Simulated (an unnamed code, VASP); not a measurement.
# Cross-check of FeO (Wuestite) between VASP and the unnamed code

Aim: how closely do two programs agree when they are given the same cell, functional and k mesh? The cell comes out of the VASP series on this material, whose earlier steps may have relaxed, scaled or displaced it; both programs get it as it stands.

Program: the unnamed code. Level of theory: plane waves, with VASP 6.6.1 beside it; relaxation of cell and atoms at LDA. Results are calculated unless marked as measured.

### Step 1. Starting point

It takes space group R-3m (No. 166, trigonal). The conventional cell has a = 2.739 Å, b = 2.739 Å, c = 8.123 Å, α = 90.00°, β = 90.00°, γ = 120.00°. Nearest to Fe lie 6 O at 2.08 Å. O has 6 Fe at 2.08 Å nearest. Farther neighbours and most contacts between anions are not listed.

### Step 2. VASP: relaxation of cell and atoms, LDA

The relaxed volume is the usual yardstick between codes: its relative difference is about their pressure difference at one cell divided by the bulk modulus.

Lines of VASP's logs that name or quote its potential files are left out.

The input, INCAR:

```
SYSTEM = FeO
PREC = Accurate
ENCUT = 520
EDIFF = 1E-06
NELM = 100
ISMEAR = 0
SIGMA = 0.03
LREAL = .FALSE.
ALGO = Normal
GGA = CA
NBANDS = 22
ISPIN = 2
MAGMOM = 3 -3 0 0
LMAXMIX = 4
LORBIT = 11
LWAVE = .FALSE.
LCHARG = .FALSE.
KPAR = 8
IBRION = 2
NSW = 50
ISIF = 3
EDIFFG = -0.006
```

The input, POSCAR:

```
FeO
1.0
    0.0000000000      1.9365091581      1.9365091581
    1.9365091581      0.0000000000      1.9365091581
    4.4176098109      4.4176098109     -0.5445914947
Fe O
2 2
Direct
    0.0000000000      0.0000000000      0.0000000000
    0.0000000000      0.0000000000      0.5000000000
    0.5000000000      0.5000000000      0.2500000000
    0.5000000000      0.5000000000      0.7500000000
```

The input, KPOINTS:

```
Automatic mesh
0
Gamma
8 8 8
0 0 0
```

PAW data sets: Fe and O (LDA family, release 64).

The run is started by

```bash
mpirun -np 8 vasp_std
```

Numbers of over 12 decimals in the logs are rounded to 6 here.

Log:

```text
[banner, memory and clock lines left out]
running    8 mpi-ranks, on    1 nodes
 distrk:  each k-point on    1 cores,    8 groups
 distr:  one band on    1 cores,    1 groups

 POSCAR found type information on POSCAR FeO
 POSCAR found :  2 types and       4 ions
|                                                                             |
|           W    W    AA    RRRRR   N    N  II  N    N   GGGG   !!!           |
|           W    W   A  A   R    R  NN   N  II  NN   N  G    G  !!!           |
|           W    W  A    A  R    R  N N  N  II  N N  N  G       !!!           |
|           W WW W  AAAAAA  RRRRR   N  N N  II  N  N N  G  GGG   !            |
|           WW  WW  A    A  R   R   N   NN  II  N   NN  G    G                |
|           W    W  A    A  R    R  N    N  II  N    N   GGGG   !!!           |
|                                                                             |
|     For optimal performance we recommend to set                             |
|       NCORE = 2 up to number-of-cores-per-socket                            |
|     NCORE specifies how many cores store one orbital (NPAR=cpu/NCORE).      |
|     This setting can greatly improve the performance of VASP for DFT.       |
|     The default, NCORE=1 might be grossly inefficient on modern             |
|     multi-core architectures or massively parallel machines. Do your        |
|     Unfortunately you need to use the default for GW and RPA                |
|     calculations (for HF NCORE is supported but not extensively tested      |
|     yet).                                                                   |
|                                                                             |

 LDA part: xc-table for (Slater(with rela. corr.)+CA(PZ))
 , standard interpolation
 POSCAR, INCAR and KPOINTS ok, starting setup
 FFT: planning ... GRIDC
 FFT: planning ... GRID_SOFT
 FFT: planning ... GRID
 WAVECAR not read
 entering main loop
       N       E                     dE             d eps       ncg     rms          rms(c)
DAV:   1     0.238738695714E+03    0.23874E+03   -0.13569E+04  5896   0.163E+03
DAV:   2    -0.100667234520E+02   -0.24881E+03   -0.23041E+03  5774   0.356E+02
DAV:   3    -0.370210071777E+02   -0.26954E+02   -0.25274E+02  7010   0.134E+02
DAV:   4    -0.378947685275E+02   -0.87376E+00   -0.86979E+00  6392   0.262E+01
DAV:   5    -0.379131940559E+02   -0.18426E-01   -0.18417E-01  6864   0.356E+00    0.249E+01
DAV:   6    -0.347306512326E+02    0.31825E+01   -0.30677E+01  7996   0.937E+01    0.254E+01
DAV:   7    -0.333062207776E+02    0.14244E+01   -0.92018E+00  7960   0.620E+01    0.134E+01
DAV:   8    -0.333285095070E+02   -0.22289E-01   -0.93924E-01  6954   0.802E+00    0.751E+00
DAV:   9    -0.332724221404E+02    0.56087E-01   -0.18468E-01  9932   0.111E+01    0.193E+00
DAV:  10    -0.332695124702E+02    0.29097E-02   -0.63970E-02  8490   0.658E+00    0.409E-01
DAV:  11    -0.332693729103E+02    0.13956E-03   -0.14597E-02  8882   0.139E+00    0.105E-01
DAV:  12    -0.332694487732E+02   -0.75863E-04   -0.68942E-04  8022   0.243E-01    0.976E-02
DAV:  13    -0.332694364894E+02    0.12284E-04   -0.67683E-05  8294   0.215E-01    0.423E-02
DAV:  14    -0.332694244038E+02    0.12086E-04   -0.54550E-05  8990   0.893E-02    0.910E-03
DAV:  15    -0.332694234535E+02    0.95034E-06   -0.28807E-06  5252   0.230E-02
   1 F= -.33269423E+02 E0= -.33268735E+02  d E =-.332694E+02  mag=     0.0000
 curvature:   0.00 expect dE= 0.000E+00 dE for cont linesearch  0.000E+00
 trial: gam= 0.00000 g(F)=  0.137E-58 g(S)=  0.204E-03 ort = 0.000E+00 (trialstep = 0.100E+01)
 search vector abs. value=  0.204E-03
 bond charge predicted
       N       E                     dE             d eps       ncg     rms          rms(c)
DAV:   1    -0.332701484243E+02   -0.72402E-03   -0.23472E-02  7182   0.181E+00    0.231E-01
DAV:   2    -0.332695716474E+02    0.57678E-03   -0.14361E-03  7610   0.405E-01    0.151E-01
DAV:   3    -0.332695435283E+02    0.28119E-04   -0.89239E-05  7252   0.139E-01    0.701E-02
DAV:   4    -0.332695233697E+02    0.20159E-04   -0.11899E-05  8878   0.428E-02    0.337E-02
DAV:   5    -0.332695178488E+02    0.55209E-05   -0.56663E-06  6686   0.281E-02    0.980E-03
DAV:   6    -0.332695178924E+02   -0.43646E-07   -0.30859E-07  3394   0.117E-02
   2 F= -.33269518E+02 E0= -.33268831E+02  d E =-.944390E-04  mag=     0.0000
 trial-energy change:   -0.000094  1 .order   -0.000071   -0.000204    0.000062
 step:   0.8384(harm=  0.7667)  dis= 0.00000  next Energy=   -33.269523 (dE=-0.994E-04)
 bond charge predicted
       N       E                     dE             d eps       ncg     rms          rms(c)
DAV:   1    -0.332695389509E+02   -0.21102E-04   -0.59877E-04  7072   0.286E-01    0.365E-02
DAV:   2    -0.332695243433E+02    0.14608E-04   -0.36438E-05  7608   0.648E-02    0.237E-02
DAV:   3    -0.332695236103E+02    0.73298E-06   -0.20708E-06  4904   0.220E-02
   3 F= -.33269524E+02 E0= -.33268837E+02  d E =-.100157E-03  mag=     0.0000
 curvature:  -0.35 expect dE=-0.557E-05 dE for cont linesearch -0.159E-06
 trial: gam= 0.12608 g(F)=  0.951E-59 g(S)=  0.160E-04 ort =-0.968E-05 (trialstep = 0.968E+00)
 search vector abs. value=  0.169E-04
 reached required accuracy - stopping structural energy minimisation
```

From OUTCAR (step 2):

```text
ion  position               nearest neighbor table
   1  0.000  0.000  0.000-   4 2.08   3 2.08   4 2.08   3 2.08   4 2.08   3 2.08
   2  0.000  0.000  0.500-   3 2.08   3 2.08   4 2.08   3 2.08   4 2.08   4 2.08
   3  0.500  0.500  0.250-   1 2.08   1 2.08   2 2.08   1 2.08   2 2.08   2 2.08
   4  0.500  0.500  0.750-   2 2.08   1 2.08   2 2.08   1 2.08   2 2.08   1 2.08

  LATTYP: Found a trigonal (rhomboedric) cell.
 ALAT       =     5.6415421066
 COS(alpha) =     0.8821733738

 Subroutine GETGRP returns: Found 12 space group operations
 (whereof 12 operations were pure point group operations)

The static configuration has the point symmetry D_3d.

 Found     65 irreducible k-points:

   k-points           NKPTS =     65   k-points in BZ     NKDIM =     65   number of bands    NBANDS=     22

   dimension x,y,z NGX =    20 NGY =   20 NGZ =   48
   dimension x,y,z NGXF=    40 NGYF=   40 NGZF=   96

   ENCUT  =  520.0 eV  38.22 Ry    6.18 a.u.   5.09  5.09 11.66*2*pi/ulx,y,z

   NELECT =      28.0000    total number of electrons

 k-points in reciprocal lattice and weights: Automatic mesh
   0.00000000  0.00000000  0.00000000       0.002
   0.12500000  0.00000000 -0.00000000       0.012
   0.25000000  0.00000000 -0.00000000       0.012
   0.37500000  0.00000000  0.00000000       0.012
   0.50000000  0.00000000 -0.00000000       0.006
   0.12500000  0.12500000 -0.00000000       0.012
   0.25000000  0.12500000 -0.00000000       0.023
   0.37500000  0.12500000 -0.00000000       0.023
   0.50000000  0.12500000  0.00000000       0.023
[...]
0.00000000  0.00000000  0.50000000       0.002
   0.50000000  0.00000000  0.50000000       0.006

 average (electrostatic) potential at core
       1 -43.3472       2 -43.3472       3 -70.6745       4 -70.6745

 E-fermi :   6.8450

 spin component 1
 k-point     1 :       0.0000    0.0000    0.0000
  band No.  band energies     occupation
    ...
     10       4.1484      1.00000
     11       4.1484      1.00000
     12       5.1477      1.00000
     13       5.1477      1.00000
     14       6.2960      1.00000
     15       6.9876      0.00000
     16       6.9876      0.00000
     17       8.8711      0.00000
     18       8.8711      0.00000
     19       8.8792      0.00000
    ...

 k-point     2 :       0.1250    0.0000   -0.0000
  band No.  band energies     occupation
    ...
     10       4.2946      1.00000
     11       4.3713      1.00000
     12       5.5669      1.00000
     13       5.6722      1.00000
     14       6.3681      1.00000
     15       6.9223      0.00013
     16       7.1969      0.00000
     17       8.6111      0.00000
     18       8.7035      0.00000
     19       9.7935      0.00000
    ...

 k-point     3 :       0.2500    0.0000   -0.0000
  band No.  band energies     occupation
    ...
     10       4.5362      1.00000
     11       4.6970      1.00000
     12       6.0427      1.00000
     13       6.0612      1.00000
     14       6.1664      1.00000
     15       7.1172      0.00000
     16       7.5911      0.00000
     17       8.6301      0.00000
     18       8.6820      0.00000
     19      11.2279      0.00000
    ...

 k-point     4 :       0.3750    0.0000    0.0000
  band No.  band energies     occupation
    ...
     10       5.0179      1.00000
     11       5.0511      1.00000
     12       5.8077      1.00000
     13       5.8100      1.00000
     14       6.2086      1.00000
     15       7.7157      0.00000
     16       7.9351      0.00000
     17       9.0076      0.00000
     18       9.3108      0.00000
     19      11.7108      0.00000
    ...

 k-point     5 :       0.5000    0.0000   -0.0000
  band No.  band energies     occupation
    ...
     10       5.1397      1.00000
     11       5.2433      1.00000
     12       5.5726      1.00000
     13       5.7248      1.00000
     14       6.2479      1.00000
     15       8.1186      0.00000
     16       8.2016      0.00000
     17       9.2259      0.00000
     18       9.6477      0.00000
     19      11.3931      0.00000
    ...

 k-point     6 :       0.1250    0.1250   -0.0000
  band No.  band energies     occupation
    ...
     10       4.3471      1.00000
     11       4.5960      1.00000
     12       5.2470      1.00000
     13       5.5789      1.00000
     14       6.4412      1.00000
     15       6.9760      0.00000
     16       7.1203      0.00000
     17       8.2746      0.00000
     18       8.9103      0.00000
     19      10.1771      0.00000
    ...

  Total       -0.0173738     -0.0173738     -0.0173738      0.0084172     -0.0084172     -0.0084172
  in kB       -0.7901023     -0.7901023     -0.7901023      0.3827848     -0.3827848     -0.3827848
  external PRESSURE =      -0.7901023 kB  Pullay stress =       0.0000000 kB

  energy-cutoff  :      520.00
  volume of cell :       35.23
      direct lattice vectors                 reciprocal lattice vectors
     0.000000000  1.936787513  1.936787513    -0.243088699  0.273230202  0.243088699
     1.936787513  0.000000000  1.936787513     0.273230202 -0.243088699  0.243088699
     4.421858251  4.421858251 -0.548283225     0.106473598  0.106473598 -0.106473598

 POSITION                                       TOTAL-FORCE (eV/Angst)
 -----------------------------------------------------------------------------------
      0.00000      0.00000     -0.00000         0.000000      0.000000     -0.000000
      2.21093      2.21093     -0.27414         0.000000      0.000000      0.000000
      2.07386      2.07386      1.79972         0.000000      0.000000     -0.000000
      4.28479      4.28479      1.52558         0.000000      0.000000     -0.000000
 -----------------------------------------------------------------------------------
    total drift:                                0.000000      0.000000      0.000000

  FREE ENERGIE OF THE ION-ELECTRON SYSTEM (eV)
  ---------------------------------------------------
  free  energy   TOTEN  =       -33.2695236103 eV

  energy  without entropy=      -33.2681496674  energy(sigma->0) =      -33.26883664

 reached required accuracy - stopping structural energy minimisation

 total charge
# of ion       s       p       d       tot
------------------------------------------
    1        0.333   0.449   6.252   7.035
    2        0.333   0.449   6.252   7.035
    3        1.556   3.431   0.000   4.987
    4        1.556   3.431   0.000   4.987
--------------------------------------------------
tot          3.778   7.761  12.505  24.044

 magnetization (x)
# of ion       s       p       d       tot
------------------------------------------
    1       -0.005  -0.011   3.181   3.165
    2        0.005   0.011  -3.181  -3.165
    3        0.000   0.000   0.000   0.000
    4        0.000   0.000   0.000   0.000
--------------------------------------------------
tot          0.000   0.000   0.000   0.000

[... 1 further part left out ...]
```

The magnetic state follows from one typed start and may not be the lowest. Oxides and halides of Fe are often magnetic insulators, and a metal at this level, without U or exact exchange, may be an artefact. The run keeps the 12 symmetry operations of its start, so it cannot find a distortion of lower symmetry.

(Part 1 of 2 ends here.)

[Lines on the potential files, build, host, timing and source positions are cut from VASP's logs without a mark.]

[Logs are printed without paths, hosts, clocks, repeated set-up lines and the standing remarks that a program may print on its own settings, such as how far it seeks lower states.]

[Hosts, paths, dates, database ids (printed as entryN), source tags and the programs' standing remarks are cut or masked in the printed files.]
